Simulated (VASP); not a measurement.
# CdS (F-43m) in VASP: a series of runs

Runs on CdS. Level: LDA. Tasks: vibrations by perturbation theory.

Program: VASP 6.6.1. These are calculated values, not measurements. Logs are shortened: lines on timing, memory, paths and dates and some standing lists are left out, and cuts for length are marked.

## Step 1: The cell of the first run

The structure is cubic, space group F-43m (No. 216). The conventional cell has a = 5.760 Å, b = 5.760 Å, c = 5.760 Å, α = 90.00°, β = 90.00°, γ = 90.00°. Cd (site symmetry -43m) has 4 S at 2.49 Å within 3.3 Å. S (site symmetry -43m) has 4 Cd at 2.49 Å within 3.3 Å.

## Step 2: Vibrations by perturbation theory, LDA

Contents of INCAR:

```
ALGO = Normal
EDIFF = 1E-8
ENCUT = 520
IBRION = 8
ISIF = 2
ISMEAR = 0
LASPH = True
LCHARG = False
LEPSILON = True
LREAL = False
LWAVE = False
NELM = 100
NSW = 1
PREC = Accurate
SIGMA = 0.01
```

Contents of KPOINTS:

```
k-points
0
Gamma
  12 12 12
```

Contents of POSCAR:

```
CdS
1.0
   -2.8798374400      0.0000000000      2.8798374400
    0.0000000000      2.8798374400      2.8798374400
   -2.8798374400      2.8798374400      0.0000000000
Cd S
1 1
Direct
    0.0000000000      0.0000000000      0.0000000000
    0.2500000000      0.2500000000      0.2500000000
```

Potentials or basis: VASP PAW LDA potentials, release 64 (Cd, S).

Launch:

```console
> cat potpaw_LDA.64/Cd/POTCAR potpaw_LDA.64/S/POTCAR > POTCAR
> mpirun -np 1 vasp_std > vasp.out
```

OUTCAR:

```text
EDIFF = 1E-8
   ENCUT = 520
   IBRION = 8
   ISIF = 2
   ISMEAR = 0
   LASPH = True
   LEPSILON = True
   LREAL = False
   NELM = 100
   NSW = 1
   PREC = Accurate

 ion  position               nearest neighbor table
   1  0.000  0.000  0.000-   2 2.49   2 2.49   2 2.49   2 2.49
   2  0.250  0.250  0.250-   1 2.49   1 2.49   1 2.49   1 2.49

  LATTYP: Found a face centered cubic cell.
 ALAT       =     5.7596748800

  Lattice vectors:

 A1 = (  -2.8798374400,   0.0000000000,   2.8798374400)
 A2 = (   0.0000000000,   2.8798374400,   2.8798374400)
 A3 = (  -2.8798374400,   2.8798374400,   0.0000000000)

Analysis of symmetry for initial positions (statically):
=====================================================================
 Subroutine PRICEL returns:
 Original cell was already a primitive cell.

 Routine SETGRP: Setting up the symmetry group for a
 face centered cubic supercell.

 Subroutine GETGRP returns: Found 24 space group operations
 (whereof 24 operations were pure point group operations)
 out of a pool of 48 trial point group operations.

The static configuration has the point symmetry T_d .

Analysis of symmetry for dynamics (positions and initial velocities):
=====================================================================
 Subroutine PRICEL returns:
 Original cell was already a primitive cell.

 Routine SETGRP: Setting up the symmetry group for a
 face centered cubic supercell.

 Subroutine GETGRP returns: Found 24 space group operations
 (whereof 24 operations were pure point group operations)
 out of a pool of 48 trial point group operations.

The dynamic configuration has the point symmetry T_d .

 Subroutine INISYM returns: Found 24 space group operations
 (whereof 24 operations are pure point group operations),
 and found     1 'primitive' translations

----------------------------------------------------------------------------------------

                                     Primitive cell

  volume of cell :      47.7677

  direct lattice vectors                    reciprocal lattice vectors
    -2.879837440  0.000000000  2.879837440    -0.173620911 -0.173620911  0.173620911
     0.000000000  2.879837440  2.879837440     0.173620911  0.173620911  0.173620911
    -2.879837440  2.879837440  0.000000000    -0.173620911  0.173620911 -0.173620911

  length of vectors
     4.072705165  4.072705165  4.072705165     0.300720239  0.300720239  0.300720239

  position of ions in fractional coordinates (direct lattice)
     0.000000000  0.000000000  0.000000000
     0.250000000  0.250000000  0.250000000

  ion indices of the primitive-cell ions
   primitive index   ion index
                 1           1
                 2           2

----------------------------------------------------------------------------------------

 KPOINTS: k-points

Automatic generation of k-mesh.
 Grid dimensions read from file:
 generate k-points for:   12   12   12

 Generating k-lattice:

  Cartesian coordinates                     Fractional coordinates (reciprocal lattice)
    -0.014468409 -0.014468409  0.014468409     0.083333333  0.000000000  0.000000000
     0.014468409  0.014468409  0.014468409     0.000000000  0.083333333  0.000000000
    -0.014468409  0.014468409 -0.014468409     0.000000000  0.000000000  0.083333333

  Length of vectors
     0.025060020  0.025060020  0.025060020

  Shift w.r.t. Gamma in fractional coordinates (k-lattice)
     0.000000000  0.000000000  0.000000000

 Subroutine IBZKPT returns following result:
 ===========================================

 Found     72 irreducible k-points:

 Following reciprocal coordinates:
            Coordinates               Weight
  0.000000  0.000000  0.000000      1.000000
  0.083333  0.000000  0.000000      8.000000
  0.166667  0.000000  0.000000      8.000000
  0.250000  0.000000  0.000000      8.000000
  0.333333  0.000000  0.000000      8.000000
  0.416667  0.000000  0.000000      8.000000
[... 16 lines left out ...]
  0.500000  0.166667  0.000000     24.000000
[... 469 lines left out ...]
     0.000000000  2.879837440  2.879837440     0.173620911  0.173620911  0.173620911
    -2.879837440  2.879837440  0.000000000    -0.173620911  0.173620911 -0.173620911

 POSITION                                       TOTAL-FORCE (eV/Angst)
 -----------------------------------------------------------------------------------
      0.00000      0.00000      0.00000        -0.000000      0.000000      0.000000
     -1.43992      1.43992      1.43992         0.000000     -0.000000     -0.000000
 -----------------------------------------------------------------------------------
    total drift:                                0.000000     -0.000000     -0.000000

  FREE ENERGIE OF THE ION-ELECTRON SYSTEM (eV)
  ---------------------------------------------------
  free  energy   TOTEN  =        -7.4074075433 eV

  energy  without entropy=       -7.4074075433  energy(sigma->0) =       -7.40740754

 HEAD OF MICROSCOPIC STATIC DIELECTRIC TENSOR (INDEPENDENT PARTICLE, excluding Hartree and local field effects)
 ------------------------------------------------------
           7.123044     0.000000     0.000000
          -0.000000     7.123044     0.000000
           0.000000     0.000000     7.123044
 ------------------------------------------------------

 Free energy of the ion-electron system (eV)
  ---------------------------------------------------
  ---------------------------------------------------
  free energy    TOTEN  =        -0.78558744 eV

  energy without entropy =       -0.78558744

------------------------ aborting loop because EDIFF is reached ----------------------------------------

--------------------------------------- Ionic step        2  -------------------------------------------

------------------------ aborting loop because EDIFF is reached ----------------------------------------

--------------------------------------- Ionic step        3  -------------------------------------------

------------------------ aborting loop because EDIFF is reached ----------------------------------------

 PIEZOELECTRIC TENSOR FIELD DIRECTION 3  (e Angst)
 -----------------------------------------------------------------------------
    -0.00108  1.87107  0.00000           ( -0.00000 -0.01026  0.00000)
     1.87107 -0.00108  0.00000           ( -0.01026 -0.00000  0.00000)
     0.00000  0.00000 -0.00031           (  0.00000  0.00000 -0.00000)

 PIEZOELECTRIC TENSOR FIELD DIRECTION 3  (C/m^2)
 -----------------------------------------------------------------------------
    -0.00036  0.62758  0.00000
     0.62758 -0.00036  0.00000
     0.00000  0.00000 -0.00010

--------------------------------------- Ionic step        4  -------------------------------------------

------------------------ aborting loop because EDIFF is reached ----------------------------------------

[... ionic steps 5 to 6 ...]

--------------------------------------- Ionic step        7  -------------------------------------------

 Free energy of the ion-electron system (eV)
  ---------------------------------------------------
  ---------------------------------------------------
  free energy    TOTEN  =        -0.10587091 eV

  energy without entropy =       -0.10587091

------------------------ aborting loop because EDIFF is reached ----------------------------------------

 INTERNAL STRAIN TENSOR  FOR ION    2  DIRECTION 1   (eV/Angst):
 -----------------------------------------------------------------------------
    -0.00568  0.00000  0.00000
     0.00000 -0.00486  7.41252
     0.00000  7.41252 -0.00486

 MACROSCOPIC STATIC DIELECTRIC TENSOR (including local field effects in DFT)
 ------------------------------------------------------
           6.670885     0.000000    -0.000000
           0.000000     6.670885     0.000000
           0.000000     0.000000     6.670885
 ------------------------------------------------------

 PIEZOELECTRIC TENSOR (including local field effects)  for field in x, y, z        (e  Angst)
          XX          YY          ZZ          XY          YZ          ZX
  --------------------------------------------------------------------------------
  x     0.00000     0.00000     0.00000     0.00000     1.86960     0.00000
  y    -0.00000    -0.00000     0.00000     0.00000    -0.00000     1.86960
  z    -0.00000    -0.00000    -0.00000     1.86960     0.00000     0.00000

 PIEZOELECTRIC TENSOR (including local field effects)  for field in x, y, z        (C/m^2)
          XX          YY          ZZ          XY          YZ          ZX
  --------------------------------------------------------------------------------
  x     0.00000     0.00000     0.00000     0.00000     0.62708     0.00000
  y    -0.00000    -0.00000     0.00000     0.00000    -0.00000     0.62708
  z    -0.00000    -0.00000    -0.00000     0.62708     0.00000     0.00000

 BORN EFFECTIVE CHARGES (including local field effects) (in |e|, cummulative output)
 ---------------------------------------------------------------------------------
 ion    1
    1     2.13965     0.00000    -0.00000
    2     0.00000     2.13965     0.00000
    3     0.00000     0.00000     2.13965
 ion    2
    1    -2.13965    -0.00000     0.00000
    2    -0.00000    -2.13965    -0.00000
    3    -0.00000    -0.00000    -2.13965

 INTERNAL STRAIN TENSOR FOR ION    2 for displacements in x,y,z  (eV/Angst):
          X           Y           Z          XY          YZ          ZX
  --------------------------------------------------------------------------------
  x     0.00000     0.00000    -0.00000     0.00000     7.41252     0.00000
  y    -0.00000    -0.00000     0.00000     0.00000     0.00000     7.41252
  z     0.00000    -0.00000    -0.00000     7.41252     0.00000     0.00000

 SECOND DERIVATIVES (NOT SYMMETRIZED)
 ------------------------------------
               1X          1Y          1Z          2X          2Y          2Z
  1X    -5.654456    0.000000    0.000000    5.654456    0.000000    0.000000
  1Y     0.000000   -5.654456    0.000000    0.000000    5.654456    0.000000
  1Z     0.000000    0.000000   -5.654456    0.000000    0.000000    5.654456
  2X     5.641108    0.000000    0.000000   -5.641108    0.000000    0.000000
  2Y     0.000000    5.641108    0.000000    0.000000   -5.641108    0.000000
  2Z     0.000000    0.000000    5.641108    0.000000    0.000000   -5.641108

 Eigenvectors and eigenvalues of the dynamical matrix
 ----------------------------------------------------

   1 f  =    7.435661 THz    46.719633 2PiTHz  248.026940 cm-1    30.751407 meV
             X         Y         Z           dx          dy          dz
      0.000000  0.000000  0.000000     0.000000    0.457125   -0.115717
     -1.439919  1.439919  1.439919    -0.000000   -0.854877    0.216404
[... 21 lines left out ...]
   6 f/i=    0.003654 THz     0.022956 2PiTHz    0.121872 cm-1     0.015110 meV
             X         Y         Z           dx          dy          dz
      0.000000  0.000000  0.000000     0.847417   -0.238174   -0.052959
     -1.439919  1.439919  1.439919     0.453136   -0.127358   -0.028318

--------------------------------------------------------------------------------------------------------

 MACROSCOPIC STATIC DIELECTRIC TENSOR IONIC CONTRIBUTION
 ------------------------------------------------------
           3.070727    -0.000000     0.000000
          -0.000000     3.070727    -0.000000
           0.000000    -0.000000     3.070727
 ------------------------------------------------------

 ELASTIC MODULI CONTR FROM IONIC RELAXATION (kBar)
 Direction    XX          YY          ZZ          XY          YZ          ZX
 --------------------------------------------------------------------------------
 XX          -0.0000     -0.0000      0.0000     -0.0000     -0.0000      0.0000
 YY          -0.0000     -0.0000      0.0000      0.0000     -0.0000      0.0000
 ZZ           0.0000      0.0000     -0.0000      0.0000      0.0000     -0.0000
 XY          -0.0000      0.0000      0.0000   -330.6358     -0.0000      0.0000
 YZ          -0.0000     -0.0000      0.0000     -0.0000   -330.6358      0.0000
 ZX           0.0000      0.0000     -0.0000      0.0000      0.0000   -330.6358
 --------------------------------------------------------------------------------

 PIEZOELECTRIC TENSOR IONIC CONTR  for field in x, y, z        (C/m^2)
          XX          YY          ZZ          XY          YZ          ZX
  --------------------------------------------------------------------------------
  x    -0.00000    -0.00000     0.00000    -0.00000    -0.94813     0.00000
  y     0.00000     0.00000    -0.00000     0.00000     0.00000    -0.94813
  z    -0.00000     0.00000     0.00000    -0.94813    -0.00000     0.00000
```

It took 15 min on 1 thread of Intel Xeon Platinum 8488C (Sapphire Rapids), shared host; peak memory 0.5 GiB.

Results:

```
Electronic dielectric tensor (diagonal)                 : 6.67
Born charges (mean of the diagonal)                     : Cd +2.14; S -2.14 e
Highest phonon frequency at Γ, LO-TO splitting left out : 248 cm⁻¹
```

Phonon frequencies in cm⁻¹ (negative: imaginary):
```tsv
q point	frequencies
(0.000, 0.000, 0.000)	0 0 0 248 248 248
```

Electronic dielectric tensor:
```
6.67 0.00 0.00
0.00 6.67 0.00
0.00 0.00 6.67
```

Born effective charge tensors (e):
atom 1, Cd
```
2.14 0.00 0.00
0.00 2.14 0.00
0.00 0.00 2.14
```
atom 2, S
```
-2.14  0.00  0.00
 0.00 -2.14  0.00
 0.00  0.00 -2.14
```

[end of part 1 of 2]
